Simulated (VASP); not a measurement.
# LaBiS2O: the band gap up a ladder of functionals, part 4 of 6

Aim: the band gap of LaBiS2O at many levels of theory on one cell, with the cost of each. The start is a computed cell from the Materials Project.

VASP 6.6.1, plane waves and PAW; the level of theory is named at each step.

Still holding for the runs below: Spin-orbit coupling is off here; with elements this heavy it splits and shifts levels by tenths of an eV or more.

So far, least gap on mesh and path (eV): step 2 (bands, level LDA, k 4×4×1) 0.811; step 3 (bands, level PBEsol, k 4×4×1) 0.851; step 4 (bands, level r2SCAN, k 4×4×1) 1.13; step 6 (bands, level BLYP, k 4×4×1) 0.945.

## 7. Bands with TPSS, k 4×4×1

This step: TPSS; plane waves and PAW (La, Bi_d, S, O) (VASP 6.6.1).

TPSS is an older meta-GGA.

Input file INCAR:

```
SYSTEM = LaBiS2O
PREC = Accurate
ENCUT = 520
EDIFF = 1E-06
NELM = 100
ISMEAR = 0
SIGMA = 0.02
LREAL = .FALSE.
ALGO = Normal
METAGGA = TPSS
LASPH = .TRUE.
NBANDS = 68
LORBIT = 11
LWAVE = .FALSE.
LCHARG = .FALSE.
KPAR = 2
NCORE = 4
```

Input file POSCAR:

```
LaBiS2O
1.0
    4.0554970000      0.0000000000      0.0000000000
    0.0000000000      4.0554970000      0.0000000000
    0.0000000000      0.0000000000     14.1732650000
La Bi S O
2 2 4 2
Direct
    0.5000000000      0.0000000000      0.5877420000
    0.0000000000      0.5000000000      0.4122580000
    0.0000000000      0.5000000000      0.8677750000
    0.5000000000      0.0000000000      0.1322250000
    0.5000000000      0.0000000000      0.8900200000
    0.0000000000      0.5000000000      0.1099800000
    0.0000000000      0.5000000000      0.6902010000
    0.5000000000      0.0000000000      0.3097990000
    0.0000000000      0.0000000000      0.5000000000
    0.5000000000      0.5000000000      0.5000000000
```

Input file KPOINTS:

```
Automatic mesh
0
Gamma
4 4 1
0 0 0
```

Input file KPOINTS_OPT:

```
Line mode
12
Line-mode
Reciprocal
  0.00000000   0.00000000   0.00000000 GAMMA
  0.00000000   0.50000000   0.00000000 X

  0.00000000   0.50000000   0.00000000 X
  0.50000000   0.50000000   0.00000000 M

  0.50000000   0.50000000   0.00000000 M
  0.00000000   0.00000000   0.00000000 GAMMA

  0.00000000   0.00000000   0.00000000 GAMMA
  0.00000000   0.00000000   0.50000000 Z

  0.00000000   0.00000000   0.50000000 Z
  0.00000000   0.50000000   0.50000000 R

  0.00000000   0.50000000   0.50000000 R
  0.50000000   0.50000000   0.50000000 A

  0.50000000   0.50000000   0.50000000 A
  0.00000000   0.00000000   0.50000000 Z

  0.00000000   0.50000000   0.00000000 X
  0.00000000   0.50000000   0.50000000 R

  0.50000000   0.50000000   0.00000000 M
  0.50000000   0.50000000   0.50000000 A
```

PAW data sets: La, Bi_d, S and O (PBE family, release 64).

On the command line:

```console
mpirun -np 8 vasp_std
```

The program printed:

```text
[... set-up lines as in an earlier step ...]
 entering main loop
       N       E                     dE             d eps       ncg     rms          rms(c)
DAV:   1     0.105650027607E+04    0.10565E+04   -0.35168E+04   868   0.172E+03
DAV:   2     0.200815230285E+03   -0.85569E+03   -0.76139E+03   832   0.433E+02
DAV:   3    -0.456129737006E+02   -0.24643E+03   -0.22363E+03  1000   0.222E+02
DAV:   4    -0.788747052696E+02   -0.33262E+02   -0.32172E+02  1168   0.802E+01
[...]
DAV:  21    -0.100261973302E+03   -0.31023E-05   -0.20178E-05  1272   0.109E-02    0.394E-03
DAV:  22    -0.100261974999E+03   -0.16971E-05   -0.79086E-06  1240   0.726E-03    0.262E-03
DAV:  23    -0.100261975016E+03   -0.17588E-07   -0.99962E-07   648   0.489E-03
   1 F= -.10026198E+03 E0= -.10026198E+03  d E =-.203588E-41
 Start KPOINTS_OPT (optional k-point list driver)
k-point batch [1-6\108]
       N       E                     dE             ncg
DAV:   1     0.362112129739E+04    0.16245E+04      868
DAV:   2    -0.182450687157E+04   -0.54456E+04      848
DAV:   3    -0.326447158993E+04   -0.14400E+04     1000
DAV:   4    -0.343421330191E+04   -0.16974E+03     1276
[...]
DAV:  10    -0.344562484326E+04   -0.27655E-04     1464
DAV:  11    -0.344562484514E+04   -0.18883E-05     1144
DAV:  12    -0.344562484527E+04   -0.12631E-06      872
[...]
k-point batch [103-108\108]
       N       E                     dE             ncg
DAV:   1     0.318724601368E+04   -0.15012E+05      860
DAV:   2    -0.203177076212E+04   -0.52190E+04      864
DAV:   3    -0.338876089289E+04   -0.13570E+04     1044
DAV:   4    -0.353474759926E+04   -0.14599E+03     1248
[...]
DAV:   9    -0.354316182257E+04   -0.12978E-03     1480
DAV:  10    -0.354316183108E+04   -0.85152E-05     1240
DAV:  11    -0.354316183148E+04   -0.39790E-06      944
```

The job ended after 7.4 min (8 MPI ranks of Intel Xeon Platinum 8375C at 2.90GHz (Ice Lake), shared host; peak memory 1.8 GiB; 59 min of CPU time).

OUTCAR, selected parts (step 7):

```text
  Total       -0.2178729     -0.2178729     -0.8669917      0.0000000      0.0000000      0.0000000
  in kB       -1.4974617     -1.4974617     -5.9589188      0.0000000      0.0000000      0.0000000
  external PRESSURE =      -2.9846141 kB  Pullay stress =       0.0000000 kB

 POSITION                                       TOTAL-FORCE (eV/Angst)
 -----------------------------------------------------------------------------------
      2.02775      0.00000      8.33022         0.000000     -0.000000      0.085821
      0.00000      2.02775      5.84304         0.000000      0.000000     -0.085821
      0.00000      2.02775     12.29921         0.000000      0.000000     -0.003142
      2.02775      0.00000      1.87406         0.000000     -0.000000      0.003142
      2.02775      0.00000     12.61449         0.000000      0.000000      0.099794
      0.00000      2.02775      1.55878         0.000000     -0.000000     -0.099794
      0.00000      2.02775      9.78240         0.000000      0.000000     -0.037224
      2.02775      0.00000      4.39086         0.000000     -0.000000      0.037224
      0.00000      0.00000      7.08663         0.000000      0.000000      0.000000
      2.02775      2.02775      7.08663         0.000000     -0.000000      0.000000
 -----------------------------------------------------------------------------------
    total drift:                                0.000000     -0.000000      0.000000

  FREE ENERGIE OF THE ION-ELECTRON SYSTEM (eV)
  ---------------------------------------------------
  free  energy   TOTEN  =      -100.2619750164 eV

  energy  without entropy=     -100.2619750164  energy(sigma->0) =     -100.26197502

[... 2 parts as in an earlier step ...]

[... 1 further part left out ...]
[key lines of the parts left out:]
E-fermi :   5.1650
```

Electronic bands along the path, in eV, zero at the valence-band top; v1 is the highest filled band, c1 the lowest empty one:

| point | v4 | v3 | v2 | v1 | c1 | c2 | c3 | c4 |
| --- | --- | --- | --- | --- | --- | --- | --- | --- |
| Γ | -0.45 | -0.45 | -0.06 | -0.06 | 3.63 | 3.87 | 3.93 | 4.22 |
| 0.45 of the way | -0.60 | -0.60 | -0.31 | -0.22 | 2.76 | 3.24 | 3.27 | 3.54 |
| X | -0.72 | -0.72 | 0.00 | 0.00 | 0.97 | 0.97 | 1.64 | 1.64 |
| 0.45 of the way | -1.01 | -1.01 | -0.70 | -0.70 | 3.04 | 3.04 | 3.48 | 3.48 |
| M | -1.11 | -1.11 | -0.83 | -0.83 | 3.87 | 3.87 | 4.52 | 4.52 |
| 0.45 of the way | -0.98 | -0.57 | -0.54 | -0.37 | 2.09 | 2.32 | 3.59 | 3.80 |
| Γ | -0.45 | -0.45 | -0.06 | -0.06 | 3.63 | 3.87 | 3.93 | 4.22 |
| 0.55 of the way | -0.44 | -0.44 | -0.07 | -0.07 | 3.64 | 3.77 | 3.85 | 4.19 |
| Z | -0.43 | -0.35 | -0.07 | -0.07 | 3.65 | 3.71 | 3.78 | 4.17 |
| 0.55 of the way | -0.64 | -0.63 | -0.56 | -0.30 | 2.42 | 2.77 | 2.81 | 3.13 |
| R | -0.74 | -0.74 | -0.01 | -0.01 | 0.98 | 0.98 | 1.64 | 1.64 |
| 0.45 of the way | -0.90 | -0.90 | -0.69 | -0.69 | 2.98 | 2.98 | 3.49 | 3.49 |
| A | -1.11 | -1.11 | -0.93 | -0.93 | 3.82 | 3.82 | 4.59 | 4.59 |
| 0.45 of the way | -0.74 | -0.63 | -0.59 | -0.58 | 2.07 | 2.35 | 3.60 | 3.67 |
| Z | -0.43 | -0.35 | -0.07 | -0.07 | 3.65 | 3.71 | 3.78 | 4.17 |
| jump to X | -0.72 | -0.72 | 0.00 | 0.00 | 0.97 | 0.97 | 1.64 | 1.64 |
| 0.55 of the way | -0.73 | -0.73 | -0.01 | -0.01 | 0.98 | 0.98 | 1.64 | 1.64 |
| R | -0.74 | -0.74 | -0.01 | -0.01 | 0.98 | 0.98 | 1.64 | 1.64 |
| jump to M | -1.11 | -1.11 | -0.83 | -0.83 | 3.87 | 3.87 | 4.52 | 4.52 |
| 0.55 of the way | -1.11 | -1.11 | -0.88 | -0.88 | 3.84 | 3.84 | 4.55 | 4.55 |
| A | -1.11 | -1.11 | -0.93 | -0.93 | 3.82 | 3.82 | 4.59 | 4.59 |

Of the projections kept (La, Bi, S, O), the largest for each band there; the rest of the weight can lie on other orbitals:

| point | v4 | v3 | v2 | v1 | c1 | c2 | c3 | c4 |
| --- | --- | --- | --- | --- | --- | --- | --- | --- |
| Γ | S 0.90 | S 0.90 | S 0.62 | S 0.62 | La 0.96 | Bi 0.49 | La 0.40 | La 0.94 |
| X | S 0.60 | S 0.60 | S 0.67 | S 0.67 | Bi 0.67 | Bi 0.67 | Bi 0.87 | Bi 0.87 |
| M | O 0.82 | O 0.82 | S 0.74 | S 0.74 | Bi 0.49 | Bi 0.49 | La 0.68 | La 0.68 |
| Γ | S 0.90 | S 0.90 | S 0.62 | S 0.62 | La 0.96 | Bi 0.49 | La 0.40 | La 0.94 |
| Z | S 0.90 | S 0.64 | S 0.61 | S 0.61 | La 0.97 | Bi 0.56 | Bi 0.36 | La 0.90 |
| R | S 0.56 | S 0.56 | S 0.68 | S 0.68 | Bi 0.67 | Bi 0.67 | Bi 0.87 | Bi 0.87 |

The gap is 0.97 eV, indirect. The direct gap lies only 0.003 eV higher. Against LDA that is +0.16 eV; this run took 2.2 times the core time.

## 8. Starting orbitals for the hybrid

This step: PBEsol; plane waves and PAW (La, Bi_d, S, O) (VASP 6.6.1).

A hybrid converges badly from random orbitals, so a cheap semilocal run writes a WAVECAR on the same mesh first.

Input file INCAR:

```
SYSTEM = LaBiS2O
PREC = Accurate
ENCUT = 520
EDIFF = 1E-05
NELM = 100
ISMEAR = 0
SIGMA = 0.02
LREAL = .FALSE.
ALGO = Normal
GGA = PS
NBANDS = 54
LASPH = .TRUE.
LORBIT = 11
LWAVE = .TRUE.
LCHARG = .FALSE.
KPAR = 2
NCORE = 4
```

POSCAR is that of step 7.

KPOINTS is that of step 7.

On the command line:

```console
mpirun -np 8 vasp_std
```

The program printed:

```text
[... set-up lines as in an earlier step ...]
 entering main loop
       N       E                     dE             d eps       ncg     rms          rms(c)
DAV:   1     0.109460602047E+04    0.10946E+04   -0.37568E+04   656   0.217E+03
DAV:   2     0.233333410825E+03   -0.86127E+03   -0.80407E+03   706   0.489E+02
DAV:   3    -0.200668371081E+02   -0.25340E+03   -0.24263E+03   876   0.257E+02
DAV:   4    -0.675848551750E+02   -0.47518E+02   -0.45662E+02  1112   0.948E+01
DAV:   5    -0.729396543609E+02   -0.53548E+01   -0.53265E+01  1158   0.317E+01    0.151E+01
DAV:   6    -0.650324937035E+02    0.79072E+01   -0.46483E+01   976   0.290E+01    0.832E+00
DAV:   7    -0.651574660040E+02   -0.12497E+00   -0.82746E+00  1152   0.153E+01    0.491E+00
DAV:   8    -0.650829114439E+02    0.74555E-01   -0.17985E+00  1152   0.730E+00    0.205E+00
DAV:   9    -0.650356986438E+02    0.47213E-01   -0.40558E-01  1144   0.352E+00    0.571E-01
DAV:  10    -0.650452658748E+02   -0.95672E-02   -0.13664E-01  1040   0.169E+00    0.461E-01
DAV:  11    -0.650455003835E+02   -0.23451E-03   -0.20802E-02  1192   0.759E-01    0.251E-01
DAV:  12    -0.650452962882E+02    0.20410E-03   -0.55885E-03  1096   0.320E-01    0.167E-01
DAV:  13    -0.650456074221E+02   -0.31113E-03   -0.17039E-03  1032   0.205E-01    0.100E-01
DAV:  14    -0.650455131585E+02    0.94264E-04   -0.85016E-04  1144   0.140E-01    0.620E-02
DAV:  15    -0.650455313524E+02   -0.18194E-04   -0.15843E-04   944   0.653E-02    0.390E-02
DAV:  16    -0.650455425917E+02   -0.11239E-04   -0.94148E-05  1000   0.457E-02    0.139E-02
DAV:  17    -0.650455485100E+02   -0.59183E-05   -0.53112E-05   888   0.382E-02
   1 F= -.65045549E+02 E0= -.65045549E+02  d E =-.848105E-38
 writing wavefunctions
```

The job ended after 18 s (8 MPI ranks; peak memory 1.6 GiB; 2.2 min of CPU time).

Parts of OUTCAR (step 8):

```text
   k-points           NKPTS =      6   k-points in BZ     NKDIM =      6   number of bands    NBANDS=     54

   NELECT =      88.0000    total number of electrons

 E-fermi :   5.1211

 k-point     1 :       0.0000    0.0000    0.0000
  band No.  band energies     occupation
    ...
     40       4.3114      2.00000
     41       4.5428      2.00000
     42       4.5428      2.00000
     43       4.9151      2.00000
     44       4.9151      2.00000
     45       8.3744      0.00000
     46       8.6367      0.00000
     47       8.6831      0.00000
     48       8.9153      0.00000
     49       9.3454      0.00000
    ...

  Total       -4.3278812     -4.3278812     -4.1561186      0.0000000      0.0000000      0.0000000
  in kB      -29.7459498    -29.7459498    -28.5654084      0.0000000      0.0000000      0.0000000
  external PRESSURE =     -29.3524360 kB  Pullay stress =       0.0000000 kB

 POSITION                                       TOTAL-FORCE (eV/Angst)
 -----------------------------------------------------------------------------------
      2.02775      0.00000      8.33022         0.000000      0.000000     -0.191140
      0.00000      2.02775      5.84304         0.000000      0.000000      0.191140
      0.00000      2.02775     12.29921         0.000000     -0.000000     -0.117552
      2.02775      0.00000      1.87406         0.000000      0.000000      0.117552
      2.02775      0.00000     12.61449         0.000000      0.000000      0.109712
      0.00000      2.02775      1.55878         0.000000     -0.000000     -0.109712
      0.00000      2.02775      9.78240         0.000000      0.000000      0.040366
      2.02775      0.00000      4.39086         0.000000      0.000000     -0.040366
      0.00000      0.00000      7.08663         0.000000      0.000000      0.000000
      2.02775      2.02775      7.08663         0.000000     -0.000000      0.000000
 -----------------------------------------------------------------------------------
    total drift:                                0.000000     -0.000000      0.000000

  FREE ENERGIE OF THE ION-ELECTRON SYSTEM (eV)
  ---------------------------------------------------
  free  energy   TOTEN  =       -65.0455485100 eV

  energy  without entropy=      -65.0455485100  energy(sigma->0) =      -65.04554851

[... 8 parts as in an earlier step ...]

[... 8 further parts left out ...]
```

The gap is read on the k-mesh alone, so it is an upper bound where the band edges lie off the mesh.

A gap read on the k-mesh alone can miss the band edges.

This step gave:

```yaml
scf_cycles: 17
bands: 54
free_energy_toten: -65.0455 eV
fermi_energy: 5.121 eV
pressure: -2.935 GPa
valence_top_at_k: 0.5, 0, 0
conduction_bottom_at_k: 0.5, 0, 0
least_direct_gap_at_k: 0.5, 0, 0
gap_on_the_k_mesh: 0.8522 eV
least_direct_gap_on_the_k_mesh: 0.8522 eV
```

Force by atom:

| atom | x (eV/Å) | y (eV/Å) | z (eV/Å) | size |
| --- | --- | --- | --- | --- |
| La1 | 0.000 | 0.000 | -0.191 | 0.191 |
| La2 | 0.000 | 0.000 | 0.191 | 0.191 |
| Bi3 | 0.000 | 0.000 | -0.118 | 0.118 |
| Bi4 | 0.000 | 0.000 | 0.118 | 0.118 |
| S5 | 0.000 | 0.000 | 0.110 | 0.110 |
| S6 | 0.000 | 0.000 | -0.110 | 0.110 |
| S7 | 0.000 | 0.000 | 0.040 | 0.040 |
| S8 | 0.000 | 0.000 | -0.040 | 0.040 |
| O9 | 0.000 | 0.000 | 0.000 | 0.000 |
| O10 | 0.000 | 0.000 | 0.000 | 0.000 |

[end of part 4 of 6]

[Lines on the potential files, build, host, timing and source positions are cut from VASP's logs without a mark.]

[Logs are printed without paths, hosts, clocks, repeated set-up lines and the standing remarks that a program may print on its own settings, such as how far it seeks lower states.]

[Hosts, paths, dates, database ids (printed as entryN), source tags and the programs' standing remarks are cut or masked in the printed files.]

[A measured line is paired with the nearest computed mode of its activity, which favours agreement.]

[In band tables of VASP the shares of atoms and orbitals are scaled to a sum of 1 inside the atoms' spheres.]
